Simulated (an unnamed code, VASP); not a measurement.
## Al2O3 (glassy Al2O3) in two plane-wave programs

Wanted: the spread between two codes on one cell, functional and k mesh. The cell is taken from a series of runs on this material, whose earlier steps may have relaxed, scaled, displaced or heated it; both programs get it as it stands.

Method: plane waves, with VASP 6.6.1 beside it; PBE, in the unnamed code.

## Step 1: The structure

The cell holds 200 atoms: 80 Al and 120 O. Its edges and angles: a = 13.032 Å, b = 13.140 Å, c = 13.072 Å, α = 89.6°, β = 89.4°, γ = 89.6°. As first built, before any earlier steps moved the atoms or strained the cell (in the runner's words): 200 atoms (80 Al, 120 O) placed at random at 3.05 g/cm^3, melted at 4500 K for 20 ps at fixed volume with the Morse and Coulomb pair potential with partial charges (Pedone, Malavasi, Menziani, Cormack and Segre, J. Phys. Chem. B 110, 11780 (2006)). Quenched from 4500 K to 300 K at 20 K/ps and fixed volume, held 5 ps. The density is a measured one.

## Step 2: VASP: single point, PBE

A single point takes one fixed geometry, so differences don't come from the geometry; what else differs is listed under the comparison.

Lines of VASP's logs that name or quote its potential files are left out.

Contents of INCAR:

```
SYSTEM = Al2O3
PREC = Accurate
ENCUT = 600
EDIFF = 1E-06
NELM = 120
ISMEAR = -1
SIGMA = 0.05
LREAL = Auto
ALGO = Normal
GGA = PE
NBANDS = 620
LORBIT = 11
LWAVE = .FALSE.
LCHARG = .FALSE.
ISIF = 2
LASPH = .TRUE.
GGA_COMPAT = .FALSE.
EFERMI = MIDGAP
```

Contents of POSCAR:

```
Al2O3
1.0
   13.0313000000      0.0510100000      0.0697900000
    0.0510100000     13.1397300000      0.0480600000
    0.0697900000      0.0480600000     13.0719400000
Al O
80 120
Direct
    0.1316600000      0.6466400000      0.4961400000
    0.3901100000      0.0529800000      0.3006200000
    0.7691700000      0.1653900000      0.7504600000
    0.4460600000      0.5764200000      0.7170900000
    0.9260000000      0.5956600000      0.4410500000
    0.0879900000      0.2407500000      0.3762000000
    0.3868700000      0.8918100000      0.4937200000
    0.9436600000      0.8593800000      0.7305000000
    0.2409800000      0.1338200000      0.9578700000
    0.2183600000      0.4489300000      0.4130700000
    0.6331700000      0.7798700000      0.1891400000
    0.5290600000      0.7562700000      0.5426800000
    0.2668500000      0.4323100000      0.6524500000
    0.9473200000      0.2049100000      0.9875000000
    0.4609400000      0.8927900000      0.1266100000
    0.8690700000      0.0998800000      0.1774600000
    0.6739800000      0.5397600000      0.7770900000
    0.5029800000      0.6215400000      0.1097400000
    0.8118200000      0.3790000000      0.8742100000
    0.3435700000      0.2978100000      0.2391600000
    0.8218400000      0.5004600000      0.2602400000
    0.4837300000      0.6919700000      0.3185300000
    0.8587900000      0.7170200000      0.2309600000
    0.4729600000      0.1743200000      0.5610200000
    0.0933400000      0.6232300000      0.7272400000
    0.8543100000      0.5726500000      0.0393100000
    0.7426600000      0.7602000000      0.6459000000
    0.1589900000      0.8751400000      0.4359600000
    0.8439800000      0.5451600000      0.6675800000
    0.2366500000      0.6669600000      0.3073600000
[... 164 atom lines left out ...]
    0.4479500000      0.2929000000      0.1384400000
    0.6668000000      0.3711400000      0.8872200000
    0.6399800000      0.5857600000      0.8984300000
    0.3948600000      0.4849500000      0.6227600000
    0.8474400000      0.2681400000      0.7900800000
    0.0846500000      0.0498300000      0.4581100000
```

Contents of KPOINTS:

```
Automatic mesh
0
Gamma
1 1 1
0 0 0
```

The projector-augmented-wave data sets are Al and O (PBE family, release 64).

The run is started by

```
> export OMP_NUM_THREADS=3
> mpirun -np 1 vasp_gam
```

Numbers of over 12 decimals in the logs are rounded to 6 here.

Output:

```text
[banner, memory and clock lines left out]
running    1 mpi-ranks, on    1 nodes
[...]
Offloading initialized ...    1 GPUs detected
[...]
LDA part: xc-table for (Slater+PW92), standard interpolation
 POSCAR, INCAR and KPOINTS ok, starting setup
[...]
entering main loop
       N       E                     dE             d eps       ncg     rms          rms(c)
DAV:   1     0.885235996011E+04    0.88524E+04   -0.60650E+05  1248   0.171E+03
DAV:   2    -0.858510159808E+03   -0.97109E+04   -0.93441E+04  1524   0.381E+02
DAV:   3    -0.166524556765E+04   -0.80674E+03   -0.80077E+03  1464   0.114E+02
DAV:   4    -0.168069765717E+04   -0.15452E+02   -0.15387E+02  1464   0.173E+01
[...]
DAV:  17    -0.146860686857E+04    0.23075E-05   -0.61473E-05  1456   0.134E-02    0.106E-02
DAV:  18    -0.146860686813E+04    0.44112E-06   -0.12534E-05  1424   0.654E-03    0.658E-03
DAV:  19    -0.146860686804E+04    0.90549E-07   -0.67928E-06  1432   0.520E-03
   1 F= -.14686069E+04 E0= -.14686069E+04  d E =-.715274E-12
```

Hardware: 1 × NVIDIA H100 80GB HBM3 (shared with other runs) with 1 MPI rank × 3 threads of AMD EPYC 7R13 (Zen 3), shared host.

OUTCAR, selected parts (step 2):

```text
  FREE ENERGIE OF THE ION-ELECTRON SYSTEM (eV)
  ---------------------------------------------------
  free  energy   TOTEN  =     -1468.6068680417 eV

  energy  without entropy=    -1468.6068680417  energy(sigma->0) =    -1468.60686804
```

The run ends at a pressure of -0.34 GPa, with forces up to 0.043 eV/Å.

## Step 3: unnamed code: single point, PBE

The unnamed code runs on its default PAW (the set named soft_2) files.

The same cell, functional, mesh and smearing now go to the unnamed code, which takes its cutoff from its data sets.

Contents of input.yaml:

```yaml
crystal:
  lattice:
    - [13.0313, 0.05101, 0.06979]
    - [0.05101, 13.13973, 0.04806]
    - [0.06979, 0.04806, 13.07194]
  atoms:
    - { symbol: Al, position: [0.13166, 0.64664, 0.49614] }
    - { symbol: Al, position: [0.39011, 0.05298, 0.30062] }
    - { symbol: Al, position: [0.76917, 0.16539, 0.75046] }
    - { symbol: Al, position: [0.44606, 0.57642, 0.71709] }
    - { symbol: Al, position: [0.926, 0.59566, 0.44105] }
    - { symbol: Al, position: [0.08799, 0.24075, 0.3762] }
    - { symbol: Al, position: [0.38687, 0.89181, 0.49372] }
    - { symbol: Al, position: [0.94366, 0.85938, 0.7305] }
    - { symbol: Al, position: [0.24098, 0.13382, 0.95787] }
    - { symbol: Al, position: [0.21836, 0.44893, 0.41307] }
    - { symbol: Al, position: [0.63317, 0.77987, 0.18914] }
    - { symbol: Al, position: [0.52906, 0.75627, 0.54268] }
    - { symbol: Al, position: [0.26685, 0.43231, 0.65245] }
    - { symbol: Al, position: [0.94732, 0.20491, 0.9875] }
    - { symbol: Al, position: [0.46094, 0.89279, 0.12661] }
    - { symbol: Al, position: [0.86907, 0.09988, 0.17746] }
    - { symbol: Al, position: [0.67398, 0.53976, 0.77709] }
    - { symbol: Al, position: [0.50298, 0.62154, 0.10974] }
    - { symbol: Al, position: [0.81182, 0.379, 0.87421] }
    - { symbol: Al, position: [0.34357, 0.29781, 0.23916] }
    - { symbol: Al, position: [0.82184, 0.50046, 0.26024] }
    - { symbol: Al, position: [0.48373, 0.69197, 0.31853] }
    - { symbol: Al, position: [0.85879, 0.71702, 0.23096] }
    - { symbol: Al, position: [0.47296, 0.17432, 0.56102] }
    - { symbol: Al, position: [0.09334, 0.62323, 0.72724] }
    - { symbol: Al, position: [0.85431, 0.57265, 0.03931] }
    - { symbol: Al, position: [0.74266, 0.7602, 0.6459] }
    - { symbol: Al, position: [0.15899, 0.87514, 0.43596] }
    - { symbol: Al, position: [0.84398, 0.54516, 0.66758] }
    - { symbol: Al, position: [0.23665, 0.66696, 0.30736] }
[... 164 atom lines left out ...]
    - { symbol: O, position: [0.44795, 0.2929, 0.13844] }
    - { symbol: O, position: [0.6668, 0.37114, 0.88722] }
    - { symbol: O, position: [0.63998, 0.58576, 0.89843] }
    - { symbol: O, position: [0.39486, 0.48495, 0.62276] }
    - { symbol: O, position: [0.84744, 0.26814, 0.79008] }
    - { symbol: O, position: [0.08465, 0.04983, 0.45811] }
kpoints:
  mp_grid: { grid: [1, 1, 1] }
hamiltonian:
  xc: pbe
scf:
  occupations: { method: fermi_dirac, width: 0.05 }
output:
  forces: true
  stress: true
  populations: intrinsic
  dos:
    method: { smearing: { sigma: 0.08 } }
    de: 0.1
    projected: { site_lists: { Al: [Al], O: [O] } }
  eigenvalues: true
  write_density: true
  write_potential: true
  volumetric_format: npy
  elf: true
```

The run is started by

```
> dft run input.yaml --threads 4 --pin off --max-ram 8192MiB --backend cpu --events-out ev --progress --plain --runs-dir out
```

Output:

```text
Engine: dft, aarch64-unknown-linux-gnu
Pseudopotentials: kind: paw
Pseudopotential: Al, paw, valence charge 3, recommended cutoff 420 eV (normal), Al.paw
Pseudopotential: O, paw, valence charge 6, recommended cutoff 420 eV (normal), O.paw
Functional definition: PBE
  parameter kappa = 0.804
  parameter beta = 0.066725
  exchange = pbe_x(kappa = kappa, mu = beta*pi^2/3)
  correlation = pbe_c(beta = beta)
Crystal: 200 atoms, lattice volume = 2238.151 Å³
Basis set: ecut = 420 eV, 43695 PW (Γ), exchange–correlation on 180×180×180 points (8 copies of the dense FFT grid, shifted against one another)
Bands: 680, of which v1, the nominal top of the filled ones, is band 480 counted from 1 (479 counted from 0)
Symmetry: 1 space group operations
Space group: P1 (ITA 1), of the structure as read, at distance tolerance 1.3e-4 Å
k-points: 1
Non-local potential: Al, projectors of the file, l = 0: 2, l = 1: 2, l = 2: 1
Non-local potential: O, projectors of the file, l = 0: 2, l = 1: 2, l = 2: 1
PAW form: soft (Blöchl's): semilocal exchange-correlation on the pseudo side does not see the compensation charge
PAW one-centre angular grid: Al, 110 points (default); XC on 64 Gauss nodes
PAW one-centre angular grid: O, 110 points (default); XC on 64 Gauss nodes
Initial density: superposition of atomic densities (neutral atoms: chi_scale 0, normalization atom), corrected by the library's trained network
Initial wavefunctions: pseudopotential atomic-orbital guess
Functional: x = pbe(κ = 0.804, μ = 0.219515), c = pbe(β = 0.066725)
SCF iter   1: F=—  HF=-111364.313614 eV  |F-HF|=—  |Δ(HF+E_count)|=         —  Δρ=2.44e-3  dr2=2.92e-1  ethr=1.77e-3  ⟨swp⟩=6.0  Hψ=3015  notcnv=0  defer=86
preconditioner: auto → Resta (q_TF=auto, 2.369 Å⁻¹)  ε∞=3.5  [insulator: Δε(μ)=3.173 eV  Ē_g=15.485 eV  σ=0.050 eV  W_gap=1.00  n_scr=482 (ndim 8)  ℏωp=24.3 eV  f_vac=0.038  D(μ)=0.00/eV (n_scr^D=0)  ε∞_Penn≈3.5]
SCF iter   2: F=—  HF=-111364.279558 eV  |F-HF|=—  |Δ(HF+E_count)|=   3.41e-2  Δρ=1.34e-3  dr2=7.11e-2  ethr=3.05e-5  ⟨swp⟩=3.0  Hψ=1304  notcnv=0  defer=179
SCF iter   3: F=—  HF=-111364.275985 eV  |F-HF|=—  |Δ(HF+E_count)|=   3.57e-3  Δρ=6.40e-4  dr2=1.72e-2  ethr=7.41e-6  ⟨swp⟩=2.0  Hψ=843  notcnv=0  defer=179
SCF iter   4: F=—  HF=-111364.273683 eV  |F-HF|=—  |Δ(HF+E_count)|=   2.30e-3  Δρ=2.11e-4  dr2=9.70e-4  ethr=1.79e-6  ⟨swp⟩=2.0  Hψ=858  notcnv=0  defer=179
SCF iter   5: F=—  HF=-111364.273916 eV  |F-HF|=—  |Δ(HF+E_count)|=   2.33e-4  Δρ=1.36e-4  dr2=3.21e-4  ethr=1.01e-7  ⟨swp⟩=2.0  Hψ=882  notcnv=0  defer=179
SCF iter   6: F=—  HF=-111364.273885 eV  |F-HF|=—  |Δ(HF+E_count)|=   3.14e-5  Δρ=2.75e-5  dr2=1.70e-5  ethr=3.34e-8  ⟨swp⟩=2.0  Hψ=882  notcnv=0  defer=179
SCF iter   7: F=—  HF=-111364.273744 eV  |F-HF|=—  |Δ(HF+E_count)|=   1.41e-4  Δρ=1.23e-5  dr2=2.92e-6  ethr=1.77e-9  ⟨swp⟩=2.0  Hψ=1160  notcnv=0  defer=193
SCF iter   8: F=—  HF=-111364.273747 eV  |F-HF|=—  |Δ(HF+E_count)|=   2.37e-6  Δρ=8.71e-6  dr2=1.34e-6  ethr=3.04e-10  ⟨swp⟩=2.0  Hψ=967  notcnv=0  defer=193
SCF iter   9: F=-111364.273747 eV  HF=-111364.273747 eV  |F-HF|=2.44e-8  |Δ(HF+E_count)|=   7.92e-9  Δρ=1.80e-6  dr2=6.09e-8  ethr=1.04e-11  ⟨swp⟩=17.0  Hψ=5733  notcnv=0
SCF 1 converged in 9 iterations: F = -111364.273747 eV  dr2 = 6.09e-8
  greatest PAW one-centre occupation: 0.863 electrons in one spin orbital (limit 2), on the O atom at site 131 (counted from 0), in its partial waves of l = 0
SCF converged after 9 iterations
Free energy (F): -111364.273747 eV
Harris-Foulkes:  -111364.273747 eV  (|F-HF|=2.44e-8)
Internal energy: -111364.273747 eV  (E = F + TS)
E sigma→0 (E₀):  -111364.273747 eV
Fermi energy:    6.957014 eV
--- Per-component energies (eV) ---
  E_band       = -1643.218061
  E_kinetic    = 23385.174927
  E_local      = -51879.726065  (includes V_loc(G=0)·N_el)
  E_nonlocal   = 6518.400875
  E_hartree    = 19393.194486
  E_xc         = -12166.477776
  E_vxc        = -13790.477566  (∫ρ·V_xc dr)
  E_paw        = -56433.829720  (= ΣΔE_a)
  E_vpaw       = -4663.266199  (= ΣTr[D̂ρ^β])
  E_aug_tail   = 0.301853  (compensation charges beyond the density's cutoff)
  E_ewald      = -40181.312326
  E_smearing   = -0.000000  (= −TS)
  E_closure    = 0.000000  (closes the sum)
  Σ components = -111364.273747   (vs F -111364.273747, Δ=0.00e0)
--- Forces (eV/Å), atoms counted from 1 ---
  atom   1  Al     0.00466476     0.00337565     0.00515249
  atom   2  Al    -0.00005193    -0.00083707     0.00253753
  atom   3  Al    -0.00860127    -0.00153538    -0.00381053
  atom   4  Al    -0.00320397     0.00417539     0.00031224
  atom   5  Al    -0.00388326     0.00149402    -0.00129071
  atom   6  Al     0.00164744     0.00052137    -0.00378472
  atom   7  Al    -0.00159390     0.00595617    -0.00130183
  atom   8  Al    -0.00197602    -0.00216116     0.00397626
  atom   9  Al    -0.00293692    -0.00246951     0.00214088
[...]
--- intrinsic populations: 200 sites ---
  site symbol       q [e]
     0     Al      1.6814
     1     Al      1.6612
     2     Al      1.6413
     3     Al      1.6325
     4     Al      1.6875
     5     Al      1.6176
     6     Al      1.6799
     7     Al      1.6451
     8     Al      1.6246
     9     Al      1.6803
    10     Al      1.6780
    11     Al      1.6348
    12     Al      1.6207
    13     Al      1.6961
    14     Al      1.6695
    15     Al      1.6646
    16     Al      1.6270
    17     Al      1.6405
    18     Al      1.6556
    19     Al      1.6385
    20     Al      1.6424
    21     Al      1.7254
    22     Al      1.6564
    23     Al      1.6577
[...]
192      O      6.9026
   193      O      6.8993
   194      O      6.8973
   195      O      6.8909
   196      O      6.8979
   197      O      6.8752
   198      O      6.8971
   199      O      6.8882
  spilling = 0.000000 (of n_electrons = 960.000000)
```

Run time: 93 s. Hardware: 4 threads of Arm Neoverse V1, shared host; peak memory 3.7 GiB.

The column dr2 measures how far the density is from self-consistency, as an energy; F and HF (Harris–Foulkes) agree once it is small.

## Step 4: Comparison

Known differences besides the potentials themselves: the cutoff is 420 eV in the unnamed code and 600 eV in VASP (PREC = Accurate, projectors in real space). Total energies have different zeros and are not compared.

The two programs side by side:

```tsv
quantity	unnamed code	VASP	difference
pressure (GPa)	-0.01	-0.34	+0.33
gap on the k mesh (eV)	2.997	2.979	+0.018
```

The largest component of a force difference here is 45 meV/Å. A gap on the mesh is an upper bound, since the band edges may lie between its points.

## Step 5: Results

| Quantity | Value |
| --- | --- |
| difference in gap on the k mesh (single point, PBE) | 0.018 eV |
| r.m.s. force difference (single point, PBE) | 8.2 meV/Å |

The r.m.s. force difference is 8.2 meV/Å (single point, PBE), within the 12 meV/Å picked in this series as the mark of a large difference. How closely two codes agree says nothing of how well the functional describes the real material.

[Lines on the potential files, build, host, timing and source positions are cut from VASP's logs without a mark.]

[Logs are printed without paths, hosts, clocks, repeated set-up lines and the standing remarks that a program may print on its own settings, such as how far it seeks lower states.]

[Hosts, paths, dates, database ids (printed as entryN), source tags and the programs' standing remarks are cut or masked in the printed files.]

[VASP runs that did not converge can be left out without a line of their own.]
